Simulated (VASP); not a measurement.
# TiClO (Pmmn) in VASP: notebook, part 2 of 2

VASP 6.6.1. Earlier steps stand in the parts before.

## Step 4: Single point, PBEsol

This run uses another cell than the first one, of 18.52 Å³/atom.

The input, INCAR:

```
  ALGO = Normal
  EDIFF = 1E-6
  ENCUT = 520
  GGA = PS
  ISIF = 2
  ISMEAR = 0
  LASPH = True
  LCHARG = True
  LELF = True
  LREAL = False
  LVHAR = True
  LWAVE = False
  NBANDS = 34
  NELM = 80
  PREC = Accurate
  SIGMA = 0.02
```

The input, KPOINTS:

```
k-points
0
Gamma
  8 7 4
```

The input, POSCAR:

```
TiClO
1.0
    3.4678312199      0.0000000000      0.0000000000
    0.0000000000      3.8884853027      0.0000000000
    0.0000000000      0.0000000000      8.2386641111
Ti Cl O
2 2 2
Direct
    0.0000000000      0.5000000000      0.1220000000
    0.5000000000      0.0000000000      0.8780000000
    0.5000000000      0.5000000000      0.3200000000
    0.0000000000      0.0000000000      0.6800000000
    0.5000000000      0.5000000000      0.9350000000
    0.0000000000      0.0000000000      0.0650000000
```

Potentials or basis: VASP PAW PBE potentials, release 64 (Ti_sv, Cl, O).

Started as:

```sh
$ cat potpaw_PBE.64/Ti_sv/POTCAR potpaw_PBE.64/Cl/POTCAR potpaw_PBE.64/O/POTCAR > POTCAR
$ mpirun -np 1 vasp_std > vasp.out
```

OUTCAR:

```text
EDIFF = 1E-6
   ENCUT = 520
   GGA = PS
   ISIF = 2
   ISMEAR = 0
   LASPH = True
   LREAL = False
   NELM = 80
   PREC = Accurate

 ion  position               nearest neighbor table
   1  0.000  0.500  0.122-   6 2.00   6 2.00   5 2.32   5 2.32   3 2.38   3 2.38
   2  0.500  0.000  0.878-   5 2.00   5 2.00   6 2.32   6 2.32   4 2.38   4 2.38
   3  0.500  0.500  0.320-   1 2.38   1 2.38
   4  0.000  0.000  0.680-   2 2.38   2 2.38
   5  0.500  0.500  0.935-   2 2.00   2 2.00   1 2.32   1 2.32
   6  0.000  0.000  0.065-   1 2.00   1 2.00   2 2.32   2 2.32

  LATTYP: Found a simple orthorhombic cell.
 ALAT       =     3.4678312199
 B/A-ratio  =     1.1213017751
 C/A-ratio  =     2.3757396449

  Lattice vectors:

 A1 = (   3.4678312199,   0.0000000000,   0.0000000000)
 A2 = (   0.0000000000,   3.8884853027,   0.0000000000)
 A3 = (   0.0000000000,   0.0000000000,   8.2386641111)

Analysis of symmetry for initial positions (statically):
=====================================================================
 Subroutine PRICEL returns:
[... 185 lines left out ...]
 cond. band min:       4.6402929501   @ k =   0.1250   0.1429   0.0000
 fundamental gap:      0.0236673290
 Fermi energy:         4.6394718415

 k-point     1 :       0.0000    0.0000    0.0000
  band No.  band energies     occupation
      1     -53.7276      2.00000
      2     -53.7069      2.00000
      3     -30.2432      2.00000
      4     -30.1720      2.00000
      5     -30.0640      2.00000
      6     -29.9903      2.00000
[... 877 lines left out ...]
     33       6.8159      0.00000
     34       6.9462      0.00000

 [... further k-points ...]

------------------------ aborting loop because EDIFF is reached ----------------------------------------

  FORCE on cell =-STRESS in cart. coord.  units (eV):
  Direction    XX          YY          ZZ          XY          YZ          ZX
  --------------------------------------------------------------------------------------
  -------------------------------------------------------------------------------------
  Total       -7.3251279     -7.5947948     -2.9211186      0.0000000      0.0000000      0.0000000
  in kB     -105.6405327   -109.5295777    -42.1273914      0.0000000      0.0000000      0.0000000
  external PRESSURE =     -85.7658339 kB  Pullay stress =       0.0000000 kB

 VOLUME and BASIS-vectors are now :
 -----------------------------------------------------------------------------
  energy-cutoff  :      520.00
  volume of cell :      111.10
      direct lattice vectors                 reciprocal lattice vectors
     3.467831220  0.000000000  0.000000000     0.288364668  0.000000000  0.000000000
     0.000000000  3.888485303  0.000000000     0.000000000  0.257169546  0.000000000
     0.000000000  0.000000000  8.238664111     0.000000000  0.000000000  0.121378902

 POSITION                                       TOTAL-FORCE (eV/Angst)
 -----------------------------------------------------------------------------------
      0.00000      1.94424      1.00512         0.000000      0.000000     -1.782351
      1.73392      0.00000      7.23355         0.000000      0.000000      1.782351
      1.73392      1.94424      2.63637         0.000000      0.000000      0.205138
      0.00000      0.00000      5.60229         0.000000      0.000000     -0.205138
      1.73392      1.94424      7.70315         0.000000      0.000000      0.364268
      0.00000      0.00000      0.53551         0.000000      0.000000     -0.364268
 -----------------------------------------------------------------------------------
    total drift:                                0.000000      0.000000      0.000000

  FREE ENERGIE OF THE ION-ELECTRON SYSTEM (eV)
  ---------------------------------------------------
  free  energy   TOTEN  =       -44.4613510190 eV

  energy  without entropy=      -44.4591942384  energy(sigma->0) =      -44.46027263
```

OSZICAR:

```text
N       E                     dE             d eps       ncg     rms          rms(c)
DAV:   1     0.619909998807E+03    0.61991E+03   -0.24422E+04  4080   0.154E+03
DAV:   2     0.415540986174E+02   -0.57836E+03   -0.55083E+03  4398   0.455E+02
DAV:   3    -0.468754091258E+02   -0.88430E+02   -0.86881E+02  5986   0.166E+02
DAV:   4    -0.531985123662E+02   -0.63231E+01   -0.62846E+01  6478   0.405E+01
DAV:   5    -0.536120862551E+02   -0.41357E+00   -0.41342E+00  5630   0.800E+00    0.212E+01
DAV:   6    -0.449251066347E+02    0.86870E+01   -0.45821E+01  5774   0.549E+01    0.901E+00
DAV:   7    -0.445908360091E+02    0.33427E+00   -0.68293E+00  5316   0.201E+01    0.589E+00
DAV:   8    -0.445252903791E+02    0.65546E-01   -0.14716E+00  4746   0.105E+01    0.206E+00
DAV:   9    -0.444645580400E+02    0.60732E-01   -0.22139E-01  5422   0.467E+00    0.791E-01
DAV:  10    -0.444614134363E+02    0.31446E-02   -0.26521E-02  5706   0.127E+00    0.367E-01
DAV:  11    -0.444615907681E+02   -0.17733E-03   -0.25889E-03  4896   0.376E-01    0.217E-01
DAV:  12    -0.444613124028E+02    0.27837E-03   -0.25785E-03  5062   0.432E-01    0.656E-02
DAV:  13    -0.444613080101E+02    0.43927E-05   -0.28206E-04  4686   0.147E-01    0.535E-02
DAV:  14    -0.444613234061E+02   -0.15396E-04   -0.58675E-05  5558   0.463E-02    0.295E-02
DAV:  15    -0.444613503770E+02   -0.26971E-04   -0.50513E-05  4174   0.398E-02    0.777E-03
DAV:  16    -0.444613510190E+02   -0.64193E-06   -0.86161E-06  4270   0.172E-02
   1 F= -.44461351E+02 E0= -.44460273E+02  d E =-.215678E-02
```

Run time: 7.8 min. Hardware: 1 thread of Intel Xeon 8259CL, shared host; peak memory 0.34 GiB.

Results:

```yaml
Free_energy: -44.4614 eV
Pressure: -8.6 GPa
Largest_force: 1.782 eV/Å
Band_gap_on_the_k_mesh: zero (bands 25 and 26 overlap by 0.64 eV)
```

Forces in eV/Å, atoms in the order of the input:
```
Ti   0.000  0.000 -1.782
Ti   0.000  0.000  1.782
Cl   0.000  0.000  0.205
Cl   0.000  0.000 -0.205
O    0.000  0.000  0.364
O    0.000  0.000 -0.364
```

Stress tensor (GPa, compression positive):
```
-10.56   0.00   0.00
  0.00 -10.95   0.00
  0.00   0.00  -4.21
```

Levels at points of the mesh, in eV from the Fermi level:
| k point | band 21 | band 22 | band 23 | band 24 | band 25 | band 26 | band 27 | band 28 | band 29 | band 30 |
| --- | --- | --- | --- | --- | --- | --- | --- | --- | --- | --- |
| (0.00, 0.00, 0.00) | -4.27 | -4.21 | -4.01 | -3.61 | -0.52 | -0.37 | -0.13 | 0.38 | 1.07 | 1.21 |
| (0.50, 0.00, 0.00) | -4.21 | -4.21 | -4.06 | -4.06 | 0.02 | 0.02 | 0.54 | 0.54 | 0.66 | 0.66 |
| (0.00, 0.00, 0.50) | -4.44 | -4.23 | -4.23 | -3.63 | -0.49 | -0.37 | -0.15 | 0.38 | 1.03 | 1.24 |
| (0.50, 0.00, 0.50) | -4.25 | -4.25 | -4.06 | -4.06 | 0.03 | 0.03 | 0.55 | 0.55 | 0.65 | 0.65 |

Caveat: the stress differs along the axes, from -11 to -4 GPa; the PAW data sets were made with another functional, which shifts forces and pressure a little; this functional lacks dispersion, which binds layers or chains, so the pressure and a relaxed spacing across them are unreliable; semilocal functionals often make such compounds metallic where correlation or magnetic order opens a gap, which also shifts bond lengths.

## Step 5: Summary

```csv
cell,gap on the mesh (eV),pressure (GPa),largest force (eV/Å)
"a = 3.287, b = 3.686, c = 7.810 Å, 6 atoms",none,9.0,2.17
"a = 3.424, b = 3.840, c = 8.136 Å, 6 atoms",none,-5.5,1.81
"a = 3.468, b = 3.888, c = 8.239 Å, 6 atoms",none,-8.6,1.78
```

Alike in all rows: task single point; level PBEsol; potentials or basis VASP PAW PBE potentials, release 64 (Ti_sv, Cl, O); no spin polarisation; k mesh 8 × 7 × 4; cutoff (eV) 520; smearing gaussian 0.02 eV.

Caveats: the PAW data sets were made with another functional, which shifts forces and pressure a little; semilocal functionals often make such compounds metallic where correlation or magnetic order opens a gap, which also shifts bond lengths; this functional lacks dispersion, which binds layers or chains, so the pressure and a relaxed spacing across them are unreliable (at least some runs); the stress differs along the axes, from 4 to 12 GPa (at least some runs); the stress differs along the axes, from -8 to -1 GPa (at least some runs); the stress differs along the axes, from -11 to -4 GPa (at least some runs).

Absolute energies hang on the potentials; compare differences alone.

The gap in the log of VASP goes by the Fermi energy; the results here count the filled bands.